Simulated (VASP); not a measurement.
# KCdF3 (Pm-3m) in VASP: single point with r2SCAN

Aim: the single point of KCdF3 with r2SCAN.

Program: VASP 6.6.1. These are calculated values, not measurements. Logs are shortened: lines on timing, memory, paths and dates and some standing lists are left out, and cuts for length are marked.

## (1) The cell of the first run

The structure is cubic, space group Pm-3m (No. 221). The conventional cell has a = 4.386 Å, b = 4.386 Å, c = 4.386 Å, α = 90.00°, β = 90.00°, γ = 90.00°. Within 4.1 Å of K (site symmetry m-3m) lie 12 F at 3.10 Å and 8 Cd at 3.80 Å. Cd (site symmetry m-3m) has 6 F at 2.19 Å within 2.9 Å. Within 2.9 Å of F (site symmetry 4/mmm) lie 2 Cd at 2.19 Å.

## (2) Single point, r2SCAN

File POSCAR:

```
KCdF3
1.0
    4.3856826613      0.0000000000      0.0000000000
    0.0000000000      4.3856826613      0.0000000000
    0.0000000000      0.0000000000      4.3856826613
K Cd F
1 1 3
Direct
    0.0000000000      0.0000000000      0.0000000000
    0.5000000000      0.5000000000      0.5000000000
    0.0000000000      0.5000000000      0.5000000000
    0.5000000000      0.0000000000      0.5000000000
    0.5000000000      0.5000000000      0.0000000000
```

File INCAR.step1:

```
PREC     = Accurate       # precision mode
ENCUT    = 520            # plane-wave cutoff, eV
ISMEAR   = 0              # smearing method
SIGMA    = 0.01           # smearing width, eV
LREAL    = F              # projectors in reciprocal space
LASPH    = T              # aspherical terms in the spheres
NELM     = 80             # most SCF steps
NBANDS   = 29             # bands
GGA      = PE             # functional
ALGO     = Normal         # electronic algorithm
EDIFF    = 1E-4           # SCF threshold, eV
LWAVE    = T              # write WAVECAR
LCHARG   = F              # write CHGCAR
```

File INCAR.step2:

```
PREC     = Accurate       # precision mode
ENCUT    = 520            # plane-wave cutoff, eV
EDIFF    = 1E-6           # SCF threshold, eV
ISMEAR   = 0              # smearing method
SIGMA    = 0.01           # smearing width, eV
LREAL    = F              # projectors in reciprocal space
LASPH    = T              # aspherical terms in the spheres
NELM     = 80             # most SCF steps
ALGO     = Normal         # electronic algorithm
ISIF     = 2              # what is computed and relaxed
LWAVE    = F              # write WAVECAR
LCHARG   = T              # write CHGCAR
METAGGA  = R2SCAN         # meta-GGA
LMIXTAU  = T            
LELF     = T              # ELF
LVHAR    = T            
NBANDS   = 29             # bands
ISTART   = 1
```

File KPOINTS:

```
Automatic mesh
0
Gamma
  4 4 4
```

Potentials or basis: VASP PAW PBE potentials, release 64 (K_sv, Cd, F).

Command:

```console
> cat potpaw_PBE.64/K_sv/POTCAR potpaw_PBE.64/Cd/POTCAR potpaw_PBE.64/F/POTCAR > POTCAR
> cp INCAR.step1 INCAR
> mpirun -np 1 vasp_std > vasp.out
> cp INCAR.step2 INCAR
> mpirun -np 1 vasp_std > vasp.out
```

OUTCAR:

```text
PREC = Accurate
   ENCUT = 520
   EDIFF = 1E-6
   ISMEAR = 0
   LREAL = F
   LASPH = T
   NELM = 80
   ISIF = 2
   METAGGA = R2SCAN
   ISTART = 1

 ion  position               nearest neighbor table
   1  0.000  0.000  0.000-
   2  0.500  0.500  0.500-   3 2.19   4 2.19   5 2.19   5 2.19   4 2.19   3 2.19
   3  0.000  0.500  0.500-   2 2.19   2 2.19
   4  0.500  0.000  0.500-   2 2.19   2 2.19
   5  0.500  0.500  0.000-   2 2.19   2 2.19

  LATTYP: Found a simple cubic cell.
 ALAT       =     4.3856826613

  Lattice vectors:

 A1 = (   4.3856826613,   0.0000000000,   0.0000000000)
 A2 = (   0.0000000000,   4.3856826613,   0.0000000000)
 A3 = (   0.0000000000,   0.0000000000,   4.3856826613)

Analysis of symmetry for initial positions (statically):
=====================================================================
 Subroutine PRICEL returns:
 Original cell was already a primitive cell.

 Routine SETGRP: Setting up the symmetry group for a
 simple cubic supercell.

 Subroutine GETGRP returns: Found 48 space group operations
 (whereof 48 operations were pure point group operations)
 out of a pool of 48 trial point group operations.

The static configuration has the point symmetry O_h .

Analysis of symmetry for dynamics (positions and initial velocities):
=====================================================================
 Subroutine PRICEL returns:
 Original cell was already a primitive cell.

 Routine SETGRP: Setting up the symmetry group for a
 simple cubic supercell.

 Subroutine GETGRP returns: Found 48 space group operations
 (whereof 48 operations were pure point group operations)
 out of a pool of 48 trial point group operations.

The dynamic configuration has the point symmetry O_h .

 Subroutine INISYM returns: Found 48 space group operations
 (whereof 48 operations are pure point group operations),
 and found     1 'primitive' translations

----------------------------------------------------------------------------------------

                                     Primitive cell

  volume of cell :      84.3552

  direct lattice vectors                    reciprocal lattice vectors
     4.385682661  0.000000000  0.000000000     0.228014673  0.000000000  0.000000000
     0.000000000  4.385682661  0.000000000     0.000000000  0.228014673  0.000000000
     0.000000000  0.000000000  4.385682661     0.000000000  0.000000000  0.228014673

  length of vectors
     4.385682661  4.385682661  4.385682661     0.228014673  0.228014673  0.228014673

  position of ions in fractional coordinates (direct lattice)
     0.000000000  0.000000000  0.000000000
     0.500000000  0.500000000  0.500000000
     0.000000000  0.500000000  0.500000000
     0.500000000  0.000000000  0.500000000
     0.500000000  0.500000000  0.000000000

  ion indices of the primitive-cell ions
   primitive index   ion index
                 1           1
                 2           2
                 3           3
                 4           4
                 5           5

----------------------------------------------------------------------------------------

 KPOINTS: Automatic mesh

Automatic generation of k-mesh.
 Grid dimensions read from file:
 generate k-points for:    4    4    4

 Generating k-lattice:

  Cartesian coordinates                     Fractional coordinates (reciprocal lattice)
     0.057003668  0.000000000  0.000000000     0.250000000  0.000000000  0.000000000
     0.000000000  0.057003668  0.000000000     0.000000000  0.250000000  0.000000000
     0.000000000  0.000000000  0.057003668     0.000000000  0.000000000  0.250000000

  Length of vectors
     0.057003668  0.057003668  0.057003668

  Shift w.r.t. Gamma in fractional coordinates (k-lattice)
     0.000000000  0.000000000  0.000000000

 Subroutine IBZKPT returns following result:
 ===========================================

 Found     10 irreducible k-points:

 Following reciprocal coordinates:
            Coordinates               Weight
  0.000000  0.000000  0.000000      1.000000
  0.250000  0.000000  0.000000      6.000000
  0.500000  0.000000  0.000000      3.000000
  0.250000  0.250000  0.000000     12.000000
  0.500000  0.250000  0.000000     12.000000
  0.500000  0.500000  0.000000      3.000000
  0.250000  0.250000  0.250000      8.000000
  0.500000  0.250000  0.250000     12.000000
  0.500000  0.500000  0.250000      6.000000
  0.500000  0.500000  0.500000      1.000000
   k-points           NKPTS =     10   k-points in BZ     NKDIM =     10   number of bands    NBANDS=     29
   number of dos      NEDOS =    301   number of ions     NIONS =      5
   total plane-waves  NPLWV =  46656
   dimension x,y,z NGX =    36 NGY =   36 NGZ =   36
   dimension x,y,z NGXF=    72 NGYF=   72 NGZF=   72
   ions per type =               1   1   3
   NGX,Y,Z   is equivalent  to a cutoff of  13.65, 13.65, 13.65 a.u.
   NGXF,Y,Z  is equivalent  to a cutoff of  27.29, 27.29, 27.29 a.u.
 SYSTEM =  unknown system
   PREC   = accura    normal or accurate (medium, high low for compatibility)
   ISTART =      1    job   : 0-new  1-cont  2-samecut
   ICHARG =      0    charge: 1-file 2-atom 10-const
   ISPIN  =      1    spin polarized calculation?
   LNONCOLLINEAR =      F non collinear calculations
   LSORBIT =      F    spin-orbit coupling
   LASPH  =      T    aspherical Exc in radial PAW
   ENCUT  =  520.0 eV  38.22 Ry    6.18 a.u.   8.15  8.15  8.15*2*pi/ulx,y,z
   NELM   =     80;   NELMIN=  2; NELMDL=  0     # of ELM steps
   EDIFF  = 0.1E-05   stopping-criterion for ELM
   LREAL  =      F    real-space projection
   EDIFFG = 0.1E-04   stopping-criterion for IOM
   NSW    =      0    number of steps for IOM
   IBRION =     -1    ionic relax: 0-MD 1-quasi-New 2-CG
   NFREE  =      0    steps in history (QN), initial steepest desc. (CG)
   ISIF   =      2    stress and relaxation
   ISYM   =      2    0-nonsym 1-usesym 2-fastsym
   POTIM  = 0.5000    time-step for ionic-motion
   TEBEG  =    0.0;   TEEND  =   0.0 temperature during run
   PSTRESS=    0.0 pullay stress
   NELECT =      42.0000    total number of electrons
   NUPDOWN=      -1.0000    fix difference up-down
   EMIN   =  10.00;   EMAX   =-10.00  energy-range for DOS
   EFERMI =   0.00;   METHOD = LEGACY
   ISMEAR =     0;   SIGMA  =   0.01  broadening in eV -4-tet -1-fermi 0-gaus
   EFERMI_NEDOS =   21; number of points for ismear=-14 and -15
   IALGO  =     38    algorithm
   IMIX   =      4    mixing-type and parameters
     AMIX     =   0.40;   BMIX     =  1.00
     AMIX_MAG =   1.60;   BMIX_MAG =  1.00
  volume/ion in A,a.u.               =      16.87       113.85
  Fermi-wavevector in a.u.,A,eV,Ry     =   1.297540  2.451995 22.906902  1.683610
  Thomas-Fermi vector in A             =   2.428926
   LORBIT       =      0    0 simple, 1 ext, 2 COOP (PROOUT), +10 PAW based schemes
   METAGGA = R2SCAN    functional components
   LHFCALC =     F    Hartree Fock is set to
   AEXX    =    0.0000 exact exchange contribution
   IVDW    =     0    specifies the selected vdW correction
   LEPSILON=     F    determine dielectric tensor
   LRPA    =     F    only Hartree local field effects (RPA)
 non-spin polarized calculation
 Gauss-broadening in eV      SIGMA  =   0.01
  energy-cutoff  :      520.00
  volume of cell :       84.36
 maximum number of plane-waves:      2301
 NGX is ok and might be reduce to    36
   NGX = 17   NGY = 17   NGZ = 17

 number of electron      41.9999950 magnetization

 Free energy of the ion-electron system (eV)
  ---------------------------------------------------
  ext. energy  EPLUGINS =         0.00000000
  ---------------------------------------------------
  free energy    TOTEN  =       -48.71854241 eV

  energy without entropy =      -48.71854241  energy(sigma->0) =      -48.71854241

 E-fermi :  -1.8569     XC(G=0):  -9.4896

 val. band max:       -1.9378687116   @ k =   0.5000   0.5000   0.5000
 cond. band min:       1.8538409998   @ k =   0.0000   0.0000   0.0000
 fundamental gap:      3.7917097114
 Fermi energy:        -1.8568722593

 k-point     1 :       0.0000    0.0000    0.0000
  band No.  band energies     occupation
      1     -30.7428      2.00000
      2     -24.1359      2.00000
      3     -23.8547      2.00000
      4     -23.8547      2.00000
      5     -13.4359      2.00000
      6     -13.4359      2.00000
[... 21 lines left out ...]
     28       9.1432      0.00000
     29      11.1918      0.00000

 k-point     2 :       0.2500    0.0000    0.0000
  band No.  band energies     occupation
      1     -30.7402      2.00000
      2     -24.0954      2.00000
      3     -23.8606      2.00000
      4     -23.8527      2.00000
      5     -13.4453      2.00000
      6     -13.4294      2.00000
[... 21 lines left out ...]
     28       9.2247      0.00000
     29      11.1479      0.00000

 k-point     3 :       0.5000    0.0000    0.0000
  band No.  band energies     occupation
      1     -30.7376      2.00000
      2     -24.0531      2.00000
      3     -23.8683      2.00000
      4     -23.8511      2.00000
      5     -13.4546      2.00000
      6     -13.4230      2.00000
[... 21 lines left out ...]
     28       9.8195      0.00000
     29      10.2380      0.00000

 k-point     4 :       0.2500    0.2500    0.0000
  band No.  band energies     occupation
      1     -30.7379      2.00000
      2     -24.0519      2.00000
      3     -23.8626      2.00000
      4     -23.8560      2.00000
      5     -13.4549      2.00000
      6     -13.4391      2.00000
[... 149 lines left out ...]
     28       9.5266      0.00000
     29      10.2171      0.00000

 k-point     9 :       0.5000    0.5000    0.2500
  band No.  band energies     occupation
      1     -30.7317      2.00000
      2     -23.9076      2.00000
      3     -23.8685      2.00000
      4     -23.8685      2.00000
      5     -13.4879      2.00000
      6     -13.4879      2.00000
[... 21 lines left out ...]
     28       9.7643      0.00000
     29       9.8665      0.00000

 k-point    10 :       0.5000    0.5000    0.5000
  band No.  band energies     occupation
      1     -30.7301      2.00000
      2     -23.8659      2.00000
      3     -23.8659      2.00000
      4     -23.8659      2.00000
      5     -13.5014      2.00000
      6     -13.5014      2.00000
[... 21 lines left out ...]
     28      10.2415      0.00000
     29      10.2415      0.00000

------------------------ aborting loop because EDIFF is reached ----------------------------------------

  FORCE on cell =-STRESS in cart. coord.  units (eV):
  Direction    XX          YY          ZZ          XY          YZ          ZX
  --------------------------------------------------------------------------------------
  -------------------------------------------------------------------------------------
  Total        0.3203295      0.3203295      0.3203295      0.0000000      0.0000000     -0.0000000
  in kB        6.0840939      6.0840939      6.0840939      0.0000000      0.0000000     -0.0000000
  external PRESSURE =       6.0840939 kB  Pullay stress =       0.0000000 kB

 VOLUME and BASIS-vectors are now :
 -----------------------------------------------------------------------------
  energy-cutoff  :      520.00
  volume of cell :       84.36
      direct lattice vectors                 reciprocal lattice vectors
     4.385682661  0.000000000  0.000000000     0.228014673  0.000000000  0.000000000
     0.000000000  4.385682661  0.000000000     0.000000000  0.228014673  0.000000000
     0.000000000  0.000000000  4.385682661     0.000000000  0.000000000  0.228014673

 POSITION                                       TOTAL-FORCE (eV/Angst)
 -----------------------------------------------------------------------------------
      0.00000      0.00000      0.00000         0.000000      0.000000      0.000000
      2.19284      2.19284      2.19284         0.000000      0.000000      0.000000
      0.00000      2.19284      2.19284         0.000000      0.000000      0.000000
      2.19284      0.00000      2.19284         0.000000      0.000000      0.000000
      2.19284      2.19284      0.00000         0.000000      0.000000      0.000000
 -----------------------------------------------------------------------------------
    total drift:                                0.000000      0.000000      0.000000

  FREE ENERGIE OF THE ION-ELECTRON SYSTEM (eV)
  ---------------------------------------------------
  free  energy   TOTEN  =       -48.7185424086 eV

  energy  without entropy=      -48.7185424086  energy(sigma->0) =      -48.71854241
```

Wall time 2.4 min (1 thread of Intel Xeon 8259CL, shared host); peak memory 0.22 GiB.

Results:

```yaml
Free_energy: -48.7185 eV
Pressure: 0.6 GPa
Band_gap_on_the_k_mesh: 3.79 eV (least direct gap 5.65 eV)
```

Caveat: the PAW data sets were made with another functional, which shifts forces and pressure a little. A k mesh can miss the band edges.
